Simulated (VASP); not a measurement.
# Si (C2/m) in VASP: relaxation of cell and atoms with PBE

Aim: the relaxation of cell and atoms of Si with PBE.

Everything below comes from runs of VASP 6.6.1. Logs are shortened: lines on timing, memory, paths and dates and some standing lists are left out, and cuts for length are marked.

### Step 1. The cell of the first run

It takes space group C2/m (No. 12, monoclinic). Conventional cell: a = 13.829 Å, b = 3.846 Å, c = 6.333 Å, α = 90.00°, β = 96.77°, γ = 90.00°. Within 3.1 Å of Si (site symmetry m) lie 4 Si at 2.34 to 2.38 Å. Within 3.1 Å of Si (site symmetry m) lie 4 Si at 2.38 to 2.41 Å. Within 3.1 Å of Si (site symmetry m) lie 4 Si at 2.32 to 2.34 Å. Si (site symmetry m) has 4 Si at 2.32 to 2.41 Å within 3.1 Å.

### Step 2. Relaxation of cell and atoms, PBE

INCAR

```
SYSTEM = Si
ALGO = Normal ; EDIFF = 1E-6
EDIFFG = -0.005 ; ENCUT = 600
GGA = PE ; IBRION = 2
ISIF = 3 ; ISMEAR = -1
LASPH = .TRUE. ; LCHARG = .FALSE.
LREAL = .FALSE. ; LWAVE = .FALSE.
NELM = 80 ; NSW = 80
PREC = Accurate ; SIGMA = 0.02
```

KPOINTS

```
k-points
0
G
  6 6 4
  0 0 0
```

POSCAR

```
Si
1.0
    6.9142654484     -1.9229654150      0.0000000000
    6.9142654484      1.9229654150      0.0000000000
   -0.7468658507      0.0000000000      6.2888139324
Si
8
Direct
    0.0555293600      0.0555293600      0.8739635100
    0.9444706400      0.9444706400      0.1260364900
    0.5589993500      0.5589993500      0.6533954400
    0.4410006500      0.4410006500      0.3466045600
    0.2127426600      0.2127426600      0.0573078100
    0.7872573400      0.7872573400      0.9426921900
    0.7271093300      0.7271093300      0.5855776500
    0.2728906700      0.2728906700      0.4144223500
```

Potentials or basis: VASP PAW PBE potentials, release 64 (Si).

Run with:

```bash
$ cat potpaw_PBE.64/Si/POTCAR > POTCAR
$ mpirun -np 1 vasp_std > vasp.out
```

OUTCAR:

```text
SYSTEM = Si
   EDIFF = 1E-6
   EDIFFG = -0.005
   ENCUT = 600
   GGA = PE
   IBRION = 2
   ISIF = 3
   ISMEAR = -1
   LASPH = .TRUE.
   LREAL = .FALSE.
   NELM = 80
   NSW = 80
   PREC = Accurate

 ion  position               nearest neighbor table
   1  0.056  0.056  0.874-   5 2.34   2 2.34   3 2.38   3 2.38
   2  0.944  0.944  0.126-   6 2.34   1 2.34   4 2.38   4 2.38
   3  0.559  0.559  0.653-   1 2.38   1 2.38   4 2.39   7 2.41
   4  0.441  0.441  0.347-   2 2.38   2 2.38   3 2.39   8 2.41
   5  0.213  0.213  0.057-   8 2.32   6 2.34   6 2.34   1 2.34
   6  0.787  0.787  0.943-   7 2.32   5 2.34   5 2.34   2 2.34
   7  0.727  0.727  0.586-   6 2.32   8 2.33   8 2.33   3 2.41
   8  0.273  0.273  0.414-   5 2.32   7 2.33   7 2.33   4 2.41

  LATTYP: Found a base centered monoclinic cell.
 ALAT       =    13.8285308968
 B/A-ratio  =     0.2781156479
 C/A-ratio  =     0.4579667908
 COS(beta)  =    -0.1179322465

  Lattice vectors:

 A1 = (   6.9142654484,  -1.9229654150,   0.0000000000)
 A2 = (   6.9142654484,   1.9229654150,   0.0000000000)
 A3 = (  -0.7468658507,   0.0000000000,   6.2888139324)

Analysis of symmetry for initial positions (statically):
=====================================================================
 Subroutine PRICEL returns:
 Original cell was already a primitive cell.

 Routine SETGRP: Setting up the symmetry group for a
 base centered monoclinic supercell.

 Subroutine GETGRP returns: Found  4 space group operations
 (whereof  4 operations were pure point group operations)
 out of a pool of  4 trial point group operations.

The static configuration has the point symmetry C_2h.

Analysis of symmetry for dynamics (positions and initial velocities):
=====================================================================
 Subroutine PRICEL returns:
 Original cell was already a primitive cell.

 Routine SETGRP: Setting up the symmetry group for a
 base centered monoclinic supercell.

 Subroutine GETGRP returns: Found  4 space group operations
 (whereof  4 operations were pure point group operations)
 out of a pool of  4 trial point group operations.

The dynamic configuration has the point symmetry C_2h.

 Subroutine INISYM returns: Found  4 space group operations
 (whereof  4 operations are pure point group operations),
 and found     1 'primitive' translations

----------------------------------------------------------------------------------------

                                     Primitive cell

  volume of cell :     167.2308

  direct lattice vectors                    reciprocal lattice vectors
     6.914265448 -1.922965415  0.000000000     0.072314262 -0.260015077  0.008588114
     6.914265448  1.922965415  0.000000000     0.072314262  0.260015077  0.008588114
    -0.746865851  0.000000000  6.288813932     0.000000000  0.000000000  0.159012496

  length of vectors
     7.176688838  7.176688838  6.333007917     0.270020274  0.270020274  0.159012496

  position of ions in fractional coordinates (direct lattice)
     0.055529360  0.055529360  0.873963510
     0.944470640  0.944470640  0.126036490
     0.558999350  0.558999350  0.653395440
     0.441000650  0.441000650  0.346604560
     0.212742660  0.212742660  0.057307810
     0.787257340  0.787257340  0.942692190
     0.727109330  0.727109330  0.585577650
     0.272890670  0.272890670  0.414422350

  ion indices of the primitive-cell ions
   primitive index   ion index
                 1           1
                 2           2
                 3           3
                 4           4
                 5           5
                 6           6
                 7           7
                 8           8

----------------------------------------------------------------------------------------

 KPOINTS: k-points

Automatic generation of k-mesh.
 Grid dimensions read from file:
 generate k-points for:    6    6    4

 Generating k-lattice:

  Cartesian coordinates                     Fractional coordinates (reciprocal lattice)
     0.012052377 -0.043335846  0.001431352     0.166666667  0.000000000  0.000000000
     0.012052377  0.043335846  0.001431352     0.000000000  0.166666667  0.000000000
     0.000000000  0.000000000  0.039753124     0.000000000  0.000000000  0.250000000

  Length of vectors
     0.045003379  0.045003379  0.039753124

  Shift w.r.t. Gamma in fractional coordinates (k-lattice)
     0.000000000  0.000000000  0.000000000

 Subroutine IBZKPT returns following result:
 ===========================================

 Found     47 irreducible k-points:

 Following reciprocal coordinates:
            Coordinates               Weight
  0.000000  0.000000  0.000000      1.000000
  0.166667 -0.000000 -0.000000      4.000000
  0.333333  0.000000 -0.000000      4.000000
  0.500000  0.000000 -0.000000      2.000000
  0.166667  0.166667 -0.000000      2.000000
  0.333333  0.166667 -0.000000      4.000000
[... 16 lines left out ...]
 -0.333333  0.166667  0.250000      4.000000
 -0.166667  0.166667  0.250000      4.000000
 [... further k-points ...]
   k-points           NKPTS =     47   k-points in BZ     NKDIM =     47   number of bands    NBANDS=     21
   number of dos      NEDOS =    301   number of ions     NIONS =      8
   total plane-waves  NPLWV = 194400
   dimension x,y,z NGX =    60 NGY =   60 NGZ =   54
   dimension x,y,z NGXF=   120 NGYF=  120 NGZF=  108
   ions per type =               8
   NGX,Y,Z   is equivalent  to a cutoff of  13.90, 13.90, 14.18 a.u.
   NGXF,Y,Z  is equivalent  to a cutoff of  27.80, 27.80, 28.35 a.u.
 SYSTEM =  Si
   PREC   = accura    normal or accurate (medium, high low for compatibility)
   ISTART =      0    job   : 0-new  1-cont  2-samecut
   ICHARG =      2    charge: 1-file 2-atom 10-const
   ISPIN  =      1    spin polarized calculation?
   LNONCOLLINEAR =      F non collinear calculations
   LSORBIT =      F    spin-orbit coupling
   LASPH  =      T    aspherical Exc in radial PAW
   ENCUT  =  600.0 eV  44.10 Ry    6.64 a.u.  14.33 14.33 12.65*2*pi/ulx,y,z
   NELM   =     80;   NELMIN=  2; NELMDL= -5     # of ELM steps
   EDIFF  = 0.1E-05   stopping-criterion for ELM
   LREAL  =      F    real-space projection
   EDIFFG = -.5E-02   stopping-criterion for IOM
   NSW    =     80    number of steps for IOM
   IBRION =      2    ionic relax: 0-MD 1-quasi-New 2-CG
   NFREE  =      1    steps in history (QN), initial steepest desc. (CG)
   ISIF   =      3    stress and relaxation
   ISYM   =      2    0-nonsym 1-usesym 2-fastsym
   POTIM  = 0.5000    time-step for ionic-motion
   TEBEG  =    0.0;   TEEND  =   0.0 temperature during run
   PSTRESS=    0.0 pullay stress
   NELECT =      32.0000    total number of electrons
   NUPDOWN=      -1.0000    fix difference up-down
   EMIN   =  10.00;   EMAX   =-10.00  energy-range for DOS
   EFERMI =   0.00;   METHOD = LEGACY
   ISMEAR =    -1;   SIGMA  =   0.02  broadening in eV -4-tet -1-fermi 0-gaus
   EFERMI_NEDOS =   21; number of points for ismear=-14 and -15
   IALGO  =     38    algorithm
   IMIX   =      4    mixing-type and parameters
     AMIX     =   0.40;   BMIX     =  1.00
     AMIX_MAG =   1.60;   BMIX_MAG =  1.00
  volume/ion in A,a.u.               =      20.90       141.07
  Fermi-wavevector in a.u.,A,eV,Ry     =   0.943379  1.782727 12.108687  0.889963
  Thomas-Fermi vector in A             =   2.071080
   LORBIT       =      0    0 simple, 1 ext, 2 COOP (PROOUT), +10 PAW based schemes
   GGA     = PE    functional components
   LHFCALC =     F    Hartree Fock is set to
   AEXX    =    0.0000 exact exchange contribution
   IVDW    =     0    specifies the selected vdW correction
   LEPSILON=     F    determine dielectric tensor
   LRPA    =     F    only Hartree local field effects (RPA)
 conjugate gradient relaxation of ions
 non-spin polarized calculation
  energy-cutoff  :      600.00
  volume of cell :      167.23
 maximum number of plane-waves:      5624
 NGX is ok and might be reduce to    60
   NGX = 29   NGY = 29   NGZ = 25

--------------------------------------- Ionic step        1  -------------------------------------------

 number of electron      32.0000000 magnetization

 Free energy of the ion-electron system (eV)
  ---------------------------------------------------
  ext. energy  EPLUGINS =         0.00000000
  ---------------------------------------------------
  free energy    TOTEN  =       -42.81955853 eV

  energy without entropy =      -42.81955348  energy(sigma->0) =      -42.81955600

------------------------ aborting loop because EDIFF is reached ----------------------------------------

  FORCE on cell =-STRESS in cart. coord.  units (eV):
  Direction    XX          YY          ZZ          XY          YZ          ZX
  --------------------------------------------------------------------------------------
  -------------------------------------------------------------------------------------
  Total        1.2830504      1.5262199      1.3747976      0.0000000      0.0000000      0.0033405
  in kB       12.2924386     14.6221562     13.1714343      0.0000000      0.0000000      0.0320038
  external PRESSURE =      13.3620097 kB  Pullay stress =       0.0000000 kB
[... 321 lines left out ...]
  energy  without entropy=      -42.8305260115  energy(sigma->0) =      -42.83052855

--------------------------------------- Ionic step        9  -------------------------------------------

 number of electron      32.0000000 magnetization

 Free energy of the ion-electron system (eV)
  ---------------------------------------------------
  ext. energy  EPLUGINS =         0.00000000
  ---------------------------------------------------
  free energy    TOTEN  =       -42.83053906 eV

  energy without entropy =      -42.83053411  energy(sigma->0) =      -42.83053659

 E-fermi :   5.5880     XC(G=0):  -9.0922

 val. band max:        5.4523750078   @ k =   0.0000   0.0000   0.0000
 cond. band min:       5.7238864666   @ k =   0.5000   0.5000   0.5000
 fundamental gap:      0.2715114587
 Fermi energy:         5.5879561938

 k-point     1 :       0.0000    0.0000    0.0000
  band No.  band energies     occupation
      1      -6.6267      2.00000
      2      -4.4123      2.00000
      3      -4.1925      2.00000
      4      -3.6448      2.00000
      5      -1.8111      2.00000
      6      -1.2810      2.00000
[... 550 lines left out ...]
      5      -2.3966      2.00000
      6      -1.6630      2.00000
[... 13 lines left out ...]
     20       7.7313      0.00000
     21       7.9123      0.00000

 [... further k-points ...]

------------------------ aborting loop because EDIFF is reached ----------------------------------------

  FORCE on cell =-STRESS in cart. coord.  units (eV):
  Direction    XX          YY          ZZ          XY          YZ          ZX
  --------------------------------------------------------------------------------------
  -------------------------------------------------------------------------------------
  Total        0.0152693     -0.0058529     -0.0040038      0.0000000      0.0000000      0.0006113
  in kB        0.1440042     -0.0551989     -0.0377597      0.0000000      0.0000000      0.0057656
  external PRESSURE =       0.0170152 kB  Pullay stress =       0.0000000 kB
[... 23 lines left out ...]
  FREE ENERGIE OF THE ION-ELECTRON SYSTEM (eV)
  ---------------------------------------------------
  free  energy   TOTEN  =       -42.8305390606 eV

  energy  without entropy=      -42.8305341139  energy(sigma->0) =      -42.83053659

 reached required accuracy - stopping structural energy minimisation
```

Wall time 8 min (1 thread of Intel Xeon 6975P-C (Granite Rapids), shared host); peak memory 0.52 GiB.

Results:

```
Free energy                            : -42.8305 eV
Relaxed volume                         : 21.24 Å³/atom
Relaxed cell                           : a = 7.215 Å, b = 7.215 Å, c = 6.360 Å, α = 96.58°, β = 96.58°, γ = 31.12°
Space group after relaxing (to 0.05 Å) : C2/m (No. 12)
Energy gained by relaxing              : 1.4 meV/atom
Ionic steps                            : 9
Pressure after relaxing                : 0.0 GPa
Largest force after relaxing           : 0.003 eV/Å
Band gap on the k mesh                 : 0.27 eV, indirect (least direct gap 0.52 eV)
```

Forces on the atoms (eV/Å):
```
Si   0.003  0.000 -0.001
Si  -0.003  0.000  0.001
Si   0.003  0.000  0.000
Si  -0.003  0.000  0.000
Si   0.000  0.000  0.003
Si   0.000  0.000 -0.003
Si  -0.001  0.000  0.000
Si   0.001  0.000  0.000
```

Step by step:
```
step  energy change (eV)  largest force (eV/Å)  pressure (GPa)  volume (Å³)
   1              0.0000                0.0273            1.34       167.23
   2             -0.0061                0.0756           -0.83       171.49
   3             -0.0106                0.0450            0.00       169.78
   4             -0.0106                0.0459           -0.02       169.83
   5             -0.0109                0.0228           -0.02       169.89
   6             -0.0109                0.0192           -0.02       169.91
   7             -0.0110                0.0056            0.01       169.85
   8             -0.0110                0.0052            0.01       169.86
   9             -0.0110                0.0033            0.00       169.88
```

Final structure:
```yaml
crystal:
  lattice:
    - [6.95046, -1.93533, -0.00284]
    - [6.95046, 1.93533, -0.00284]
    - [-0.75336, 0.00000, 6.31506]
  atoms:
    - { symbol: Si, position: [0.05564, 0.05564, 0.87392] }
    - { symbol: Si, position: [0.94436, 0.94436, 0.12608] }
    - { symbol: Si, position: [0.55918, 0.55918, 0.65371] }
    - { symbol: Si, position: [0.44082, 0.44082, 0.34629] }
    - { symbol: Si, position: [0.21291, 0.21291, 0.05689] }
    - { symbol: Si, position: [0.78709, 0.78709, 0.94311] }
    - { symbol: Si, position: [0.72711, 0.72711, 0.58561] }
    - { symbol: Si, position: [0.27289, 0.27289, 0.41439] }
```

A k mesh can miss the band edges.
